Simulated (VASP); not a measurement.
# Li (P6_3/mmc) in VASP: further runs

One crystal, Li, is run at these levels: PBEsol; tasks: single point, relaxation of cell and atoms.

Program: VASP 6.6.1. These are calculated values, not measurements. Logs are shortened: lines on timing, memory, paths and dates and some standing lists are left out, and cuts for length are marked.

## 1. The cell of the first run

The structure is hexagonal, space group P6_3/mmc (No. 194). Conventional cell: a = 3.059 Å, b = 3.059 Å, c = 4.990 Å, α = 90.00°, β = 90.00°, γ = 120.00°. Li (site symmetry -6m2) has 12 Li at 3.06 Å as nearest neighbours.

This isn't the form of Li at room conditions, which is bcc.

## 2. Single point, PBEsol (cell and atoms relaxed tightly for phonons)

INCAR reads:

```
ALGO = Normal
EDIFF = 1E-7
ENCUT = 520
GGA = PS
ISIF = 2
ISMEAR = 1
LASPH = T
LCHARG = T
LELF = T
LREAL = F
LVHAR = T
LWAVE = F
NBANDS = 10
NELM = 60
PREC = Accurate
SIGMA = 0.2
```

KPOINTS reads:

```
k-points
0
Gamma
  12 12 6
```

POSCAR reads:

```
Li
1.0
    3.0593483389      0.0000000000      0.0000000000
   -1.5296741695      2.6494733805      0.0000000000
    0.0000000000      0.0000000000      4.9900113189
Li
2
Direct
    0.3333333333      0.6666666667      0.2500000000
    0.6666666667      0.3333333333      0.7500000000
```

Potentials or basis: VASP PAW PBE potentials, release 64 (Li_sv).

Launch:

```sh
$ cat potpaw_PBE.64/Li_sv/POTCAR > POTCAR
$ mpirun -np 1 vasp_std > vasp.out
```

OUTCAR:

```text
EDIFF = 1E-7
   ENCUT = 520
   GGA = PS
   ISIF = 2
   ISMEAR = 1
   LASPH = T
   LREAL = F
   NELM = 60
   PREC = Accurate

 ion  position               nearest neighbor table
   1  0.333  0.667  0.250-
   2  0.667  0.333  0.750-

  LATTYP: Found a hexagonal cell.
 ALAT       =     3.0593483389
 C/A-ratio  =     1.6310700078

  Lattice vectors:

 A1 = (   3.0593483389,   0.0000000000,   0.0000000000)
 A2 = (  -1.5296741695,   2.6494733805,   0.0000000000)
 A3 = (   0.0000000000,   0.0000000000,   4.9900113189)

Analysis of symmetry for initial positions (statically):
=====================================================================
 Subroutine PRICEL returns:
 Original cell was already a primitive cell.

 Routine SETGRP: Setting up the symmetry group for a
 hexagonal supercell.

 Subroutine GETGRP returns: Found 24 space group operations
 (whereof 12 operations were pure point group operations)
 out of a pool of 24 trial point group operations.

The static configuration has the point symmetry D_3d.
 The point group associated with its full space group is D_6h.

Analysis of symmetry for dynamics (positions and initial velocities):
=====================================================================
 Subroutine PRICEL returns:
 Original cell was already a primitive cell.

 Routine SETGRP: Setting up the symmetry group for a
 hexagonal supercell.

 Subroutine GETGRP returns: Found 24 space group operations
 (whereof 12 operations were pure point group operations)
 out of a pool of 24 trial point group operations.

The dynamic configuration has the point symmetry D_3d.
 The point group associated with its full space group is D_6h.

 Subroutine INISYM returns: Found 24 space group operations
 (whereof 12 operations are pure point group operations),
 and found     1 'primitive' translations

----------------------------------------------------------------------------------------

                                     Primitive cell

  volume of cell :      40.4473

  direct lattice vectors                    reciprocal lattice vectors
     3.059348339  0.000000000  0.000000000     0.326866996  0.188716748  0.000000000
    -1.529674170  2.649473380  0.000000000     0.000000000  0.377433496  0.000000000
     0.000000000  0.000000000  4.990011319     0.000000000  0.000000000  0.200400347

  length of vectors
     3.059348339  3.059348339  4.990011319     0.377433496  0.377433496  0.200400347

  position of ions in fractional coordinates (direct lattice)
     0.333333333  0.666666667  0.250000000
     0.666666667  0.333333333  0.750000000

  ion indices of the primitive-cell ions
   primitive index   ion index
                 1           1
                 2           2

----------------------------------------------------------------------------------------

 KPOINTS: k-points

Automatic generation of k-mesh.
 Grid dimensions read from file:
 generate k-points for:   12   12    6

 Generating k-lattice:

  Cartesian coordinates                     Fractional coordinates (reciprocal lattice)
     0.027238916  0.015726396  0.000000000     0.083333333 -0.000000000  0.000000000
     0.000000000  0.031452791  0.000000000     0.000000000  0.083333333  0.000000000
     0.000000000  0.000000000  0.033400058     0.000000000  0.000000000  0.166666667

  Length of vectors
     0.031452791  0.031452791  0.033400058

  Shift w.r.t. Gamma in fractional coordinates (k-lattice)
     0.000000000  0.000000000  0.000000000

 Subroutine IBZKPT returns following result:
 ===========================================

 Found     76 irreducible k-points:

 Following reciprocal coordinates:
            Coordinates               Weight
  0.000000  0.000000  0.000000      1.000000
  0.083333  0.000000  0.000000      6.000000
  0.166667  0.000000  0.000000      6.000000
  0.250000  0.000000  0.000000      6.000000
  0.333333  0.000000  0.000000      6.000000
  0.416667  0.000000  0.000000      6.000000
[... 16 lines left out ...]
  0.250000  0.000000  0.166667     12.000000
  0.333333  0.000000  0.166667     12.000000
 [... further k-points ...]
   k-points           NKPTS =     76   k-points in BZ     NKDIM =     76   number of bands    NBANDS=     10
   number of dos      NEDOS =    301   number of ions     NIONS =      2
   total plane-waves  NPLWV =  23040
   dimension x,y,z NGX =    24 NGY =   24 NGZ =   40
   dimension x,y,z NGXF=    48 NGYF=   48 NGZF=   80
   ions per type =               2
   NGX,Y,Z   is equivalent  to a cutoff of  13.04, 13.04, 13.33 a.u.
   NGXF,Y,Z  is equivalent  to a cutoff of  26.08, 26.08, 26.65 a.u.
 SYSTEM =  unknown system
   PREC   = accura    normal or accurate (medium, high low for compatibility)
   ISTART =      0    job   : 0-new  1-cont  2-samecut
   ICHARG =      2    charge: 1-file 2-atom 10-const
   ISPIN  =      1    spin polarized calculation?
   LNONCOLLINEAR =      F non collinear calculations
   LSORBIT =      F    spin-orbit coupling
   LASPH  =      T    aspherical Exc in radial PAW
   ENCUT  =  520.0 eV  38.22 Ry    6.18 a.u.   5.69  5.69  9.28*2*pi/ulx,y,z
   NELM   =     60;   NELMIN=  2; NELMDL= -5     # of ELM steps
   EDIFF  = 0.1E-06   stopping-criterion for ELM
   LREAL  =      F    real-space projection
   EDIFFG = 0.1E-05   stopping-criterion for IOM
   NSW    =      0    number of steps for IOM
   IBRION =     -1    ionic relax: 0-MD 1-quasi-New 2-CG
   NFREE  =      0    steps in history (QN), initial steepest desc. (CG)
   ISIF   =      2    stress and relaxation
   ISYM   =      2    0-nonsym 1-usesym 2-fastsym
   POTIM  = 0.5000    time-step for ionic-motion
   TEBEG  =    0.0;   TEEND  =   0.0 temperature during run
   PSTRESS=    0.0 pullay stress
   NELECT =       6.0000    total number of electrons
   NUPDOWN=      -1.0000    fix difference up-down
   EMIN   =  10.00;   EMAX   =-10.00  energy-range for DOS
   EFERMI =   0.00;   METHOD = LEGACY
   ISMEAR =     1;   SIGMA  =   0.20  broadening in eV -4-tet -1-fermi 0-gaus
   EFERMI_NEDOS =   21; number of points for ismear=-14 and -15
   IALGO  =     38    algorithm
   IMIX   =      4    mixing-type and parameters
     AMIX     =   0.40;   BMIX     =  1.00
     AMIX_MAG =   1.60;   BMIX_MAG =  1.00
  volume/ion in A,a.u.               =      20.22       136.48
  Fermi-wavevector in a.u.,A,eV,Ry     =   0.866620  1.637674 10.218380  0.751030
  Thomas-Fermi vector in A             =   1.985035
   LORBIT       =      0    0 simple, 1 ext, 2 COOP (PROOUT), +10 PAW based schemes
   GGA     = PS    functional components
   LHFCALC =     F    Hartree Fock is set to
   AEXX    =    0.0000 exact exchange contribution
   IVDW    =     0    specifies the selected vdW correction
   LEPSILON=     F    determine dielectric tensor
   LRPA    =     F    only Hartree local field effects (RPA)
 non-spin polarized calculation
 Methfessel and Paxton  Order N= 1 SIGMA  =   0.20
  energy-cutoff  :      520.00
  volume of cell :       40.45
 maximum number of plane-waves:      1104
 NGX is ok and might be reduce to    24
   NGX = 11   NGY = 11   NGZ = 19

 number of electron       5.9999999 magnetization

 Free energy of the ion-electron system (eV)
  ---------------------------------------------------
  ext. energy  EPLUGINS =         0.00000000
  ---------------------------------------------------
  free energy    TOTEN  =        -3.93535462 eV

  energy without entropy =       -3.93404406  energy(sigma->0) =       -3.93491777

 E-fermi :   0.5751     XC(G=0):  -7.0232

 val. band max:        0.5512316169   @ k =   0.2500   0.2500   0.3333
 cond. band min:       0.6194581365   @ k =   0.3333   0.1667   0.3333
 fundamental gap:      0.0682265196
 Fermi energy:         0.5750660546

 k-point     1 :       0.0000    0.0000    0.0000
  band No.  band energies     occupation
      1     -45.2744      2.00000
      2     -45.2551      2.00000
      3      -2.9251      2.00000
      4       0.6211      0.62142
      5       3.5821     -0.00000
      6      13.1079      0.00000
      7      13.1080      0.00000
      8      14.5104      0.00000
      9      14.5104      0.00000
     10      15.1718      0.00000

 k-point     2 :       0.0833    0.0000    0.0000
  band No.  band energies     occupation
      1     -45.2733      2.00000
      2     -45.2546      2.00000
      3      -2.8147      2.00000
      4       0.7670     -0.04090
      5       3.6231     -0.00000
      6      11.9563      0.00000
      7      12.3417      0.00000
      8      14.4868      0.00000
      9      14.9530      0.00000
     10      15.0357      0.00000

 k-point     3 :       0.1667    0.0000    0.0000
  band No.  band energies     occupation
      1     -45.2701      2.00000
      2     -45.2531      2.00000
      3      -2.4835      2.00000
      4       1.2043     -0.00008
      5       3.7295     -0.00000
      6       9.8768      0.00000
      7      11.2459      0.00000
      8      14.1846      0.00000
      9      14.2446      0.00000
     10      14.6998      0.00000

 k-point     4 :       0.2500    0.0000    0.0000
  band No.  band energies     occupation
      1     -45.2657      2.00000
      2     -45.2512      2.00000
      3      -1.9316      2.00000
      4       1.9308     -0.00000
      5       3.8070     -0.00000
      6       7.9416      0.00000
      7      10.3166      0.00000
      8      12.1934      0.00000
      9      12.4086      0.00000
     10      14.3189      0.00000

 k-point     5 :       0.3333    0.0000    0.0000
  band No.  band energies     occupation
      1     -45.2608      2.00000
      2     -45.2497      2.00000
      3      -1.1637      2.00000
      4       2.9406     -0.00000
      5       3.5056     -0.00000
      6       6.7448      0.00000
      7       9.6321      0.00000
      8       9.9387      0.00000
      9      10.6299      0.00000
     10      13.7788      0.00000

 k-point     6 :       0.4167    0.0000    0.0000
  band No.  band energies     occupation
      1     -45.2568      2.00000
      2     -45.2490      2.00000
      3      -0.2129      2.00000
      4       2.5251     -0.00000
      5       4.2094     -0.00000
      6       6.6478      0.00000
      7       7.8663      0.00000
      8       9.2108      0.00000
      9       9.2157      0.00000
     10      13.4229      0.00000
[... 183 lines left out ...]
 k-point    21 :       0.0833    0.0000    0.1667
  band No.  band energies     occupation
      1     -45.2720      2.00000
      2     -45.2558      2.00000
      3      -2.6902      2.00000
      4       0.1469      2.00988
      5       4.5408     -0.00000
      6      12.0658      0.00000
      7      12.4803      0.00000
      8      13.6654      0.00000
      9      14.5750      0.00000
     10      14.7697      0.00000

 k-point    22 :       0.1667    0.0000    0.1667
  band No.  band energies     occupation
      1     -45.2690      2.00000
      2     -45.2542      2.00000
      3      -2.3584      2.00000
      4       0.5312      1.36137
      5       4.6932      0.00000
      6       9.9878      0.00000
      7      11.3953      0.00000
      8      13.1934      0.00000
      9      13.6714      0.00000
     10      14.4121      0.00000

 k-point    23 :       0.2500    0.0000    0.1667
  band No.  band energies     occupation
      1     -45.2646      2.00000
      2     -45.2522      2.00000
      3      -1.8060      2.00000
      4       1.1494     -0.00038
      5       4.8379      0.00000
      6       8.0747      0.00000
      7      10.4703      0.00000
      8      10.9841      0.00000
      9      13.3330      0.00000
     10      13.7298      0.00000

 k-point    24 :       0.3333    0.0000    0.1667
  band No.  band energies     occupation
      1     -45.2601      2.00000
      2     -45.2504      2.00000
      3      -1.0397      2.00000
      4       1.9102     -0.00000
      5       4.5512     -0.00000
      6       7.0259      0.00000
      7       8.9777      0.00000
      8       9.7877      0.00000
      9      11.8194      0.00000
     10      13.1405      0.00000

 [... further k-points ...]

------------------------ aborting loop because EDIFF is reached ----------------------------------------

  FORCE on cell =-STRESS in cart. coord.  units (eV):
  Direction    XX          YY          ZZ          XY          YZ          ZX
  --------------------------------------------------------------------------------------
  -------------------------------------------------------------------------------------
  Total       -0.0224707     -0.0224707     -0.0220005      0.0000000      0.0000000      0.0000000
  in kB       -0.8900951     -0.8900951     -0.8714704      0.0000000      0.0000000      0.0000000
  external PRESSURE =      -0.8838869 kB  Pullay stress =       0.0000000 kB

 VOLUME and BASIS-vectors are now :
 -----------------------------------------------------------------------------
  energy-cutoff  :      520.00
  volume of cell :       40.45
      direct lattice vectors                 reciprocal lattice vectors
     3.059348339  0.000000000  0.000000000     0.326866996  0.188716748  0.000000000
    -1.529674170  2.649473380  0.000000000     0.000000000  0.377433496  0.000000000
     0.000000000  0.000000000  4.990011319     0.000000000  0.000000000  0.200400347

 POSITION                                       TOTAL-FORCE (eV/Angst)
 -----------------------------------------------------------------------------------
     -0.00000      1.76632      1.24750         0.000000      0.000000      0.000000
      1.52967      0.88316      3.74251        -0.000000      0.000000      0.000000
 -----------------------------------------------------------------------------------
    total drift:                                0.000000     -0.000000      0.000000

  FREE ENERGIE OF THE ION-ELECTRON SYSTEM (eV)
  ---------------------------------------------------
  free  energy   TOTEN  =        -3.9353546248 eV

  energy  without entropy=       -3.9340440558  energy(sigma->0) =       -3.93491777
```

Wall time 14 s (1 thread of Intel Xeon Platinum 8488C (Sapphire Rapids), shared host); peak memory 0.16 GiB.

Results:

```yaml
Free_energy: -3.9354 eV
Band_gap_on_the_k_mesh: none (metal or under the smearing width)
```

Levels at points of the mesh, in eV from the Fermi level:
| k point | band 1 | band 2 | band 3 | band 4 | band 5 | band 6 |
| --- | --- | --- | --- | --- | --- | --- |
| (0.00, 0.00, 0.00) | -45.85 | -45.83 | -3.50 | 0.05 | 3.01 | 12.53 |
| (0.50, 0.00, 0.00) | -45.83 | -45.82 | -0.03 | 1.10 | 4.75 | 5.90 |
| (0.00, 0.00, 0.50) | -45.84 | -45.84 | -2.38 | -2.38 | 8.07 | 8.07 |
| (0.50, 0.00, 0.50) | -45.83 | -45.83 | 0.74 | 0.74 | 3.57 | 3.57 |

Caveat: the cutoff is under 1.25 times the usual one of these potentials, so pressure, stress and relaxed cells hold a basis-set (Pulay) error; the PAW data sets were made with another functional, which shifts forces and pressure a little.

## 3. Relaxation of cell and atoms, PBEsol (cell and atoms relaxed tightly for phonons)

INCAR reads:

```
SYSTEM = Li
PREC = Accurate ; ENCUT = 600
EDIFF = 1E-7 ; ISMEAR = 1
SIGMA = 0.2 ; LREAL = .False.
LASPH = .True. ; NELM = 100
ALGO = Fast ; ISIF = 3
LWAVE = .False. ; LCHARG = .False.
GGA = PS ; IBRION = 2
NSW = 80 ; EDIFFG = -0.001
```

KPOINTS reads:

```
regular mesh
0
Gamma
  12 12 6
  0 0 0
```

POSCAR reads:

```
Li
1.0
    3.0538390274      0.0000000000      0.0000000000
   -1.5269195137      2.6447021768      0.0000000000
    0.0000000000      0.0000000000      4.9992601244
Li
2
Direct
    0.3333333333      0.6666666667      0.2500000000
    0.6666666667      0.3333333333      0.7500000000
```

Potentials or basis: VASP PAW PBE potentials, release 64 (Li_sv).

Launch:

```sh
$ cat potpaw_PBE.64/Li_sv/POTCAR > POTCAR
$ mpirun -np 1 vasp_std > vasp.out
```

Wall time 53 s (1 thread of Intel Xeon Platinum 8488C (Sapphire Rapids), shared host); peak memory 0.16 GiB.

The run converged. Its results:

```yaml
Free_energy: -3.9364 eV
Relaxed_volume: 20.04 Å³/atom
Relaxed_cell: a = 3.050 Å, b = 3.050 Å, c = 4.976 Å, α = 90.00°, β = 90.00°, γ = 120.00°
Space_group_after_relaxing_to_0.05_Å: P6_3/mmc (No. 194)
Energy_gained_by_relaxing: 0.1 meV/atom
Ionic_steps: 12
Pressure_after_relaxing: 0.0 GPa
Band_gap_on_the_k_mesh: none (metal or under the smearing width)
```

Step by step:
```
step  energy change (eV)  largest force (eV/Å)  pressure (GPa)  volume (Å³)
   1              0.0000                0.0000           -0.11        40.38
   2             -0.0001                0.0000           -0.08        40.29
   3             -0.0001                0.0000           -0.01        40.10
   4             -0.0001                0.0000            0.00        40.04
   5             -0.0001                0.0000            0.00        40.04
   6             -0.0001                0.0000            0.01        40.02
   7             -0.0001                0.0000            0.01        40.04
   8             -0.0001                0.0000            0.00        40.07
   9             -0.0001                0.0000            0.00        40.08
  10             -0.0001                0.0000           -0.01        40.08
  11             -0.0001                0.0000            0.00        40.07
  12             -0.0001                0.0000            0.00        40.07
```

Final structure:
```yaml
crystal:
  lattice:
    - [3.04952, 0.00000, 0.00000]
    - [-1.52476, 2.64096, 0.00000]
    - [0.00000, 0.00000, 4.97588]
  atoms:
    - { symbol: Li, position: [0.33333, 0.66667, 0.25000] }
    - { symbol: Li, position: [0.66667, 0.33333, 0.75000] }
```

Levels at points of the mesh, in eV from the Fermi level:
```csv
k point,band 1,band 2,band 3,band 4,band 5,band 6,band 7
"(0.00, 0.00, 0.00)",-45.83,-45.81,-3.51,0.04,3.03,12.62,12.62
"(0.50, 0.00, 0.00)",-45.81,-45.80,-0.03,1.11,4.78,5.93,6.38
"(0.00, 0.00, 0.50)",-45.82,-45.82,-2.39,-2.39,8.12,8.12,13.55
"(0.50, 0.00, 0.50)",-45.81,-45.81,0.74,0.74,3.60,3.60,9.95
```

Caveat: the cutoff is under 1.25 times the usual one of these potentials, so pressure, stress and relaxed cells hold a basis-set (Pulay) error; the PAW data sets were made with another functional, which shifts forces and pressure a little.
